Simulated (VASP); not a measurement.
# BaCd2As2 (P-3m1) in VASP: single point with PBEsol

Aim: the single point of BaCd2As2 with PBEsol.

Everything below comes from runs of VASP 6.6.1. Logs are shortened: lines on timing, memory, paths and dates and some standing lists are left out, and cuts for length are marked.

## Step 1: The cell of the first run

The structure is trigonal, space group P-3m1 (No. 164). Conventional cell: a = 4.496 Å, b = 4.496 Å, c = 7.602 Å, α = 90.00°, β = 90.00°, γ = 120.00°. Ba (site symmetry -3m) has 6 As at 3.27 Å and 6 Cd at 3.83 Å within 4.3 Å. Within 3.6 Å of Cd (site symmetry 3m) lie 4 As at 2.72 to 2.80 Å and 3 Cd at 3.26 Å. Within 3.6 Å of As (site symmetry 3m) lie 4 Cd at 2.72 to 2.80 Å and 3 Ba at 3.27 Å.

## Step 2: Single point, PBEsol

File INCAR:

```
PREC = Accurate ; ENCUT = 500
EDIFF = 1E-6 ; ISMEAR = 0
SIGMA = 0.01 ; LREAL = False
LASPH = True ; NELM = 120
ALGO = Normal ; ISIF = 2
LWAVE = False ; LCHARG = False
GGA = PS ; NBANDS = 30
GGA_COMPAT = False
```

File KPOINTS:

```
regular mesh
0
Gamma
  9 9 6
```

File POSCAR:

```
BaCd2As2
1.0
    4.4962777234      0.0000000000      0.0000000000
   -2.2481388617      3.8938907310      0.0000000000
    0.0000000000      0.0000000000      7.6021964282
Ba Cd As
1 2 2
Direct
    0.0000000000      0.0000000000      0.0000000000
    0.6666666667      0.3333333333      0.3701358142
    0.3333333333      0.6666666667      0.6298641858
    0.6666666667      0.3333333333      0.7385403149
    0.3333333333      0.6666666667      0.2614596851
```

Potentials or basis: VASP PAW PBE potentials, release 64 (Ba_sv, Cd, As).

On the command line:

```bash
> cat potpaw_PBE.64/Ba_sv/POTCAR potpaw_PBE.64/Cd/POTCAR potpaw_PBE.64/As/POTCAR > POTCAR
> mpirun -np 1 vasp_std > vasp.out
```

OUTCAR:

```text
PREC = Accurate
   ENCUT = 500
   EDIFF = 1E-6
   ISMEAR = 0
   LREAL = False
   LASPH = True
   NELM = 120
   ISIF = 2
   GGA = PS

 ion  position               nearest neighbor table
   1  0.000  0.000  0.000-   4 3.27   5 3.27   4 3.27   5 3.27   4 3.27   5 3.27   2 3.83   3 3.83
                             3 3.83   2 3.83   2 3.83   3 3.83
   2  0.667  0.333  0.370-   5 2.72   5 2.72   5 2.72   4 2.80   3 3.26   3 3.26   3 3.26   1 3.83
                             1 3.83   1 3.83
   3  0.333  0.667  0.630-   4 2.72   4 2.72   4 2.72   5 2.80   2 3.26   2 3.26   2 3.26   1 3.83
                             1 3.83   1 3.83
   4  0.667  0.333  0.739-   3 2.72   3 2.72   3 2.72   2 2.80   1 3.27   1 3.27   1 3.27
   5  0.333  0.667  0.261-   2 2.72   2 2.72   2 2.72   3 2.80   1 3.27   1 3.27   1 3.27

  LATTYP: Found a hexagonal cell.
 ALAT       =     4.4962777234
 C/A-ratio  =     1.6907755472

  Lattice vectors:

 A1 = (   4.4962777234,   0.0000000000,   0.0000000000)
 A2 = (  -2.2481388617,   3.8938907310,   0.0000000000)
 A3 = (   0.0000000000,   0.0000000000,   7.6021964282)

Analysis of symmetry for initial positions (statically):
=====================================================================
 Subroutine PRICEL returns:
 Original cell was already a primitive cell.

 Routine SETGRP: Setting up the symmetry group for a
 hexagonal supercell.

 Subroutine GETGRP returns: Found 12 space group operations
 (whereof 12 operations were pure point group operations)
 out of a pool of 24 trial point group operations.

The static configuration has the point symmetry D_3d.

Analysis of symmetry for dynamics (positions and initial velocities):
=====================================================================
 Subroutine PRICEL returns:
 Original cell was already a primitive cell.

 Routine SETGRP: Setting up the symmetry group for a
 hexagonal supercell.

 Subroutine GETGRP returns: Found 12 space group operations
 (whereof 12 operations were pure point group operations)
 out of a pool of 24 trial point group operations.

The dynamic configuration has the point symmetry D_3d.

 Subroutine INISYM returns: Found 12 space group operations
 (whereof 12 operations are pure point group operations),
 and found     1 'primitive' translations

----------------------------------------------------------------------------------------

                                     Primitive cell

  volume of cell :     133.0994

  direct lattice vectors                    reciprocal lattice vectors
     4.496277723  0.000000000  0.000000000     0.222406191  0.128406274  0.000000000
    -2.248138862  3.893890731  0.000000000     0.000000000  0.256812548  0.000000000
     0.000000000  0.000000000  7.602196428     0.000000000  0.000000000  0.131540932

  length of vectors
     4.496277723  4.496277723  7.602196428     0.256812548  0.256812548  0.131540932

  position of ions in fractional coordinates (direct lattice)
     0.000000000  0.000000000  0.000000000
     0.666666667  0.333333333  0.370135814
     0.333333333  0.666666667  0.629864186
     0.666666667  0.333333333  0.738540315
     0.333333333  0.666666667  0.261459685

  ion indices of the primitive-cell ions
   primitive index   ion index
                 1           1
                 2           2
                 3           3
                 4           4
                 5           5

----------------------------------------------------------------------------------------

 KPOINTS: regular mesh

Automatic generation of k-mesh.
 Grid dimensions read from file:
 generate k-points for:    9    9    6

 Generating k-lattice:

  Cartesian coordinates                     Fractional coordinates (reciprocal lattice)
     0.024711799  0.014267364  0.000000000     0.111111111  0.000000000  0.000000000
     0.000000000  0.028534728  0.000000000     0.000000000  0.111111111  0.000000000
     0.000000000  0.000000000  0.021923489     0.000000000  0.000000000  0.166666667

  Length of vectors
     0.028534728  0.028534728  0.021923489

  Shift w.r.t. Gamma in fractional coordinates (k-lattice)
     0.000000000  0.000000000  0.000000000

 Subroutine IBZKPT returns following result:
 ===========================================

 Found     62 irreducible k-points:

 Following reciprocal coordinates:
            Coordinates               Weight
  0.000000  0.000000  0.000000      1.000000
  0.111111  0.000000  0.000000      6.000000
  0.222222  0.000000  0.000000      6.000000
  0.333333  0.000000  0.000000      6.000000
  0.444444  0.000000  0.000000      6.000000
  0.111111  0.111111  0.000000      6.000000
[... 16 lines left out ...]
  0.222222  0.111111  0.166667     12.000000
 -0.111111  0.333333  0.166667     12.000000
 [... further k-points ...]
   k-points           NKPTS =     62   k-points in BZ     NKDIM =     62   number of bands    NBANDS=     30
   number of dos      NEDOS =    301   number of ions     NIONS =      5
   total plane-waves  NPLWV =  72576
   dimension x,y,z NGX =    36 NGY =   36 NGZ =   56
   dimension x,y,z NGXF=    72 NGYF=   72 NGZF=  112
   ions per type =               1   2   2
   NGX,Y,Z   is equivalent  to a cutoff of  13.31, 13.31, 12.25 a.u.
   NGXF,Y,Z  is equivalent  to a cutoff of  26.62, 26.62, 24.49 a.u.
 SYSTEM =  unknown system
   PREC   = accura    normal or accurate (medium, high low for compatibility)
   ISTART =      0    job   : 0-new  1-cont  2-samecut
   ICHARG =      2    charge: 1-file 2-atom 10-const
   ISPIN  =      1    spin polarized calculation?
   LNONCOLLINEAR =      F non collinear calculations
   LSORBIT =      F    spin-orbit coupling
   LASPH  =      T    aspherical Exc in radial PAW
   ENCUT  =  500.0 eV  36.75 Ry    6.06 a.u.   8.20  8.20 13.86*2*pi/ulx,y,z
   NELM   =    120;   NELMIN=  2; NELMDL= -5     # of ELM steps
   EDIFF  = 0.1E-05   stopping-criterion for ELM
   LREAL  =      F    real-space projection
   EDIFFG = 0.1E-04   stopping-criterion for IOM
   NSW    =      0    number of steps for IOM
   IBRION =     -1    ionic relax: 0-MD 1-quasi-New 2-CG
   NFREE  =      0    steps in history (QN), initial steepest desc. (CG)
   ISIF   =      2    stress and relaxation
   ISYM   =      2    0-nonsym 1-usesym 2-fastsym
   POTIM  = 0.5000    time-step for ionic-motion
   TEBEG  =    0.0;   TEEND  =   0.0 temperature during run
   PSTRESS=    0.0 pullay stress
   NELECT =      44.0000    total number of electrons
   NUPDOWN=      -1.0000    fix difference up-down
   EMIN   =  10.00;   EMAX   =-10.00  energy-range for DOS
   EFERMI =   0.00;   METHOD = LEGACY
   ISMEAR =     0;   SIGMA  =   0.01  broadening in eV -4-tet -1-fermi 0-gaus
   EFERMI_NEDOS =   21; number of points for ismear=-14 and -15
   IALGO  =     38    algorithm
   IMIX   =      4    mixing-type and parameters
     AMIX     =   0.40;   BMIX     =  1.00
     AMIX_MAG =   1.60;   BMIX_MAG =  1.00
  volume/ion in A,a.u.               =      26.62       179.64
  Fermi-wavevector in a.u.,A,eV,Ry     =   1.131967  2.139107 17.433813  1.281349
  Thomas-Fermi vector in A             =   2.268667
   LORBIT       =      0    0 simple, 1 ext, 2 COOP (PROOUT), +10 PAW based schemes
   GGA     = PS    functional components
   LHFCALC =     F    Hartree Fock is set to
   AEXX    =    0.0000 exact exchange contribution
   IVDW    =     0    specifies the selected vdW correction
   LEPSILON=     F    determine dielectric tensor
   LRPA    =     F    only Hartree local field effects (RPA)
 non-spin polarized calculation
 Gauss-broadening in eV      SIGMA  =   0.01
  energy-cutoff  :      500.00
  volume of cell :      133.10
 maximum number of plane-waves:      3408
 NGX is ok and might be reduce to    36
   NGX = 17   NGY = 17   NGZ = 27

 number of electron      43.9999999 magnetization

 Free energy of the ion-electron system (eV)
  ---------------------------------------------------
  ext. energy  EPLUGINS =         0.00000000
  ---------------------------------------------------
  free energy    TOTEN  =       -17.88423405 eV

  energy without entropy =      -17.88423405  energy(sigma->0) =      -17.88423405

 E-fermi :   3.0253     XC(G=0):  -9.7901

 val. band max:        2.8700815481   @ k =   0.0000   0.0000   0.0000
 cond. band min:       3.1086181493   @ k =   0.0000   0.0000   0.0000
 fundamental gap:      0.2385366012
 Fermi energy:         3.0253395601

 k-point     1 :       0.0000    0.0000    0.0000
  band No.  band energies     occupation
      1     -24.7255      2.00000
      2     -10.4165      2.00000
      3      -9.8337      2.00000
      4      -9.8337      2.00000
      5      -8.3120      2.00000
      6      -7.5044      2.00000
[... 22 lines left out ...]
     29       6.2627      0.00000
     30       7.4688      0.00000

 k-point     2 :       0.1111    0.0000    0.0000
  band No.  band energies     occupation
      1     -24.7217      2.00000
      2     -10.3821      2.00000
      3      -9.9314      2.00000
      4      -9.8465      2.00000
      5      -8.2048      2.00000
      6      -7.5314      2.00000
[... 22 lines left out ...]
     29       6.2265      0.00000
     30       7.3585      0.00000

 k-point     3 :       0.2222    0.0000    0.0000
  band No.  band energies     occupation
      1     -24.7123      2.00000
      2     -10.2964      2.00000
      3     -10.1352      2.00000
      4      -9.8786      2.00000
      5      -7.9774      2.00000
      6      -7.5986      2.00000
[... 22 lines left out ...]
     29       6.7130      0.00000
     30       8.0039      0.00000

 k-point     4 :       0.3333    0.0000    0.0000
  band No.  band energies     occupation
      1     -24.7014      2.00000
      2     -10.3587      2.00000
      3     -10.1590      2.00000
      4      -9.9145      2.00000
      5      -7.8309      2.00000
      6      -7.6177      2.00000
[... 616 lines left out ...]
     29       7.0812      0.00000
     30       7.5868      0.00000

 k-point    23 :       0.2222    0.1111    0.1667
  band No.  band energies     occupation
      1     -24.7050      2.00000
      2     -10.2771      2.00000
      3     -10.2014      2.00000
      4      -9.9263      2.00000
      5      -7.7916      2.00000
      6      -7.6816      2.00000
[... 22 lines left out ...]
     29       7.5505      0.00000
     30       7.9502      0.00000

 k-point    24 :      -0.1111    0.3333    0.1667
  band No.  band energies     occupation
      1     -24.7050      2.00000
      2     -10.2641      2.00000
      3     -10.2142      2.00000
      4      -9.9262      2.00000
      5      -7.8470      2.00000
      6      -7.6293      2.00000
[... 22 lines left out ...]
     29       7.5419      0.00000
     30       7.8809      0.00000

 [... further k-points ...]

------------------------ aborting loop because EDIFF is reached ----------------------------------------

  FORCE on cell =-STRESS in cart. coord.  units (eV):
  Direction    XX          YY          ZZ          XY          YZ          ZX
  --------------------------------------------------------------------------------------
  -------------------------------------------------------------------------------------
  Total        0.4863939      0.4863939      0.4782909      0.0000000      0.0000000      0.0000000
  in kB        5.8549438      5.8549438      5.7574044      0.0000000      0.0000000      0.0000000
  external PRESSURE =       5.8224307 kB  Pullay stress =       0.0000000 kB

 VOLUME and BASIS-vectors are now :
 -----------------------------------------------------------------------------
  energy-cutoff  :      500.00
  volume of cell :      133.10
      direct lattice vectors                 reciprocal lattice vectors
     4.496277723  0.000000000  0.000000000     0.222406191  0.128406274  0.000000000
    -2.248138862  3.893890731  0.000000000     0.000000000  0.256812548  0.000000000
     0.000000000  0.000000000  7.602196428     0.000000000  0.000000000  0.131540932

 POSITION                                       TOTAL-FORCE (eV/Angst)
 -----------------------------------------------------------------------------------
      0.00000      0.00000      0.00000        -0.000000      0.000000      0.000000
      2.24814      1.29796      2.81385        -0.000000      0.000000      0.000632
     -0.00000      2.59593      4.78835         0.000000     -0.000000     -0.000632
      2.24814      1.29796      5.61453         0.000000      0.000000     -0.031440
     -0.00000      2.59593      1.98767        -0.000000     -0.000000      0.031440
 -----------------------------------------------------------------------------------
    total drift:                                0.000000     -0.000000      0.000000

  FREE ENERGIE OF THE ION-ELECTRON SYSTEM (eV)
  ---------------------------------------------------
  free  energy   TOTEN  =       -17.8842340454 eV

  energy  without entropy=      -17.8842340454  energy(sigma->0) =      -17.88423405
```

It took 4.5 min on 1 thread of Intel Xeon 8481C, shared host; peak memory 0.41 GiB.

What came out:

| Property | Result |
| --- | --- |
| Free energy | -17.8842 eV |
| Pressure | 0.6 GPa |
| Largest force | 0.031 eV/Å |
| Band gap on the k mesh | 0.24 eV |

Forces in eV/Å, atoms in the order of the input:
```
Ba   0.000  0.000  0.000
Cd   0.000  0.000  0.001
Cd   0.000  0.000 -0.001
As   0.000  0.000 -0.031
As   0.000  0.000  0.031
```

Levels at points of the mesh, in eV from the valence-band top:
```
           k point  band 20  band 21  band 22  band 23  band 24  band 25
(0.00, 0.00, 0.00)    -0.16     0.00     0.00     0.24     0.50     1.88
(0.00, 0.00, 0.50)    -0.86    -0.69    -0.69     0.28     1.53     2.59
```

Caveat: semilocal functionals underestimate gaps, and a narrow one can read as zero; the PAW data sets were made with another functional, which shifts forces and pressure a little; spin-orbit coupling is left out, which moves the levels of the heavy elements. A k mesh can miss the band edges.
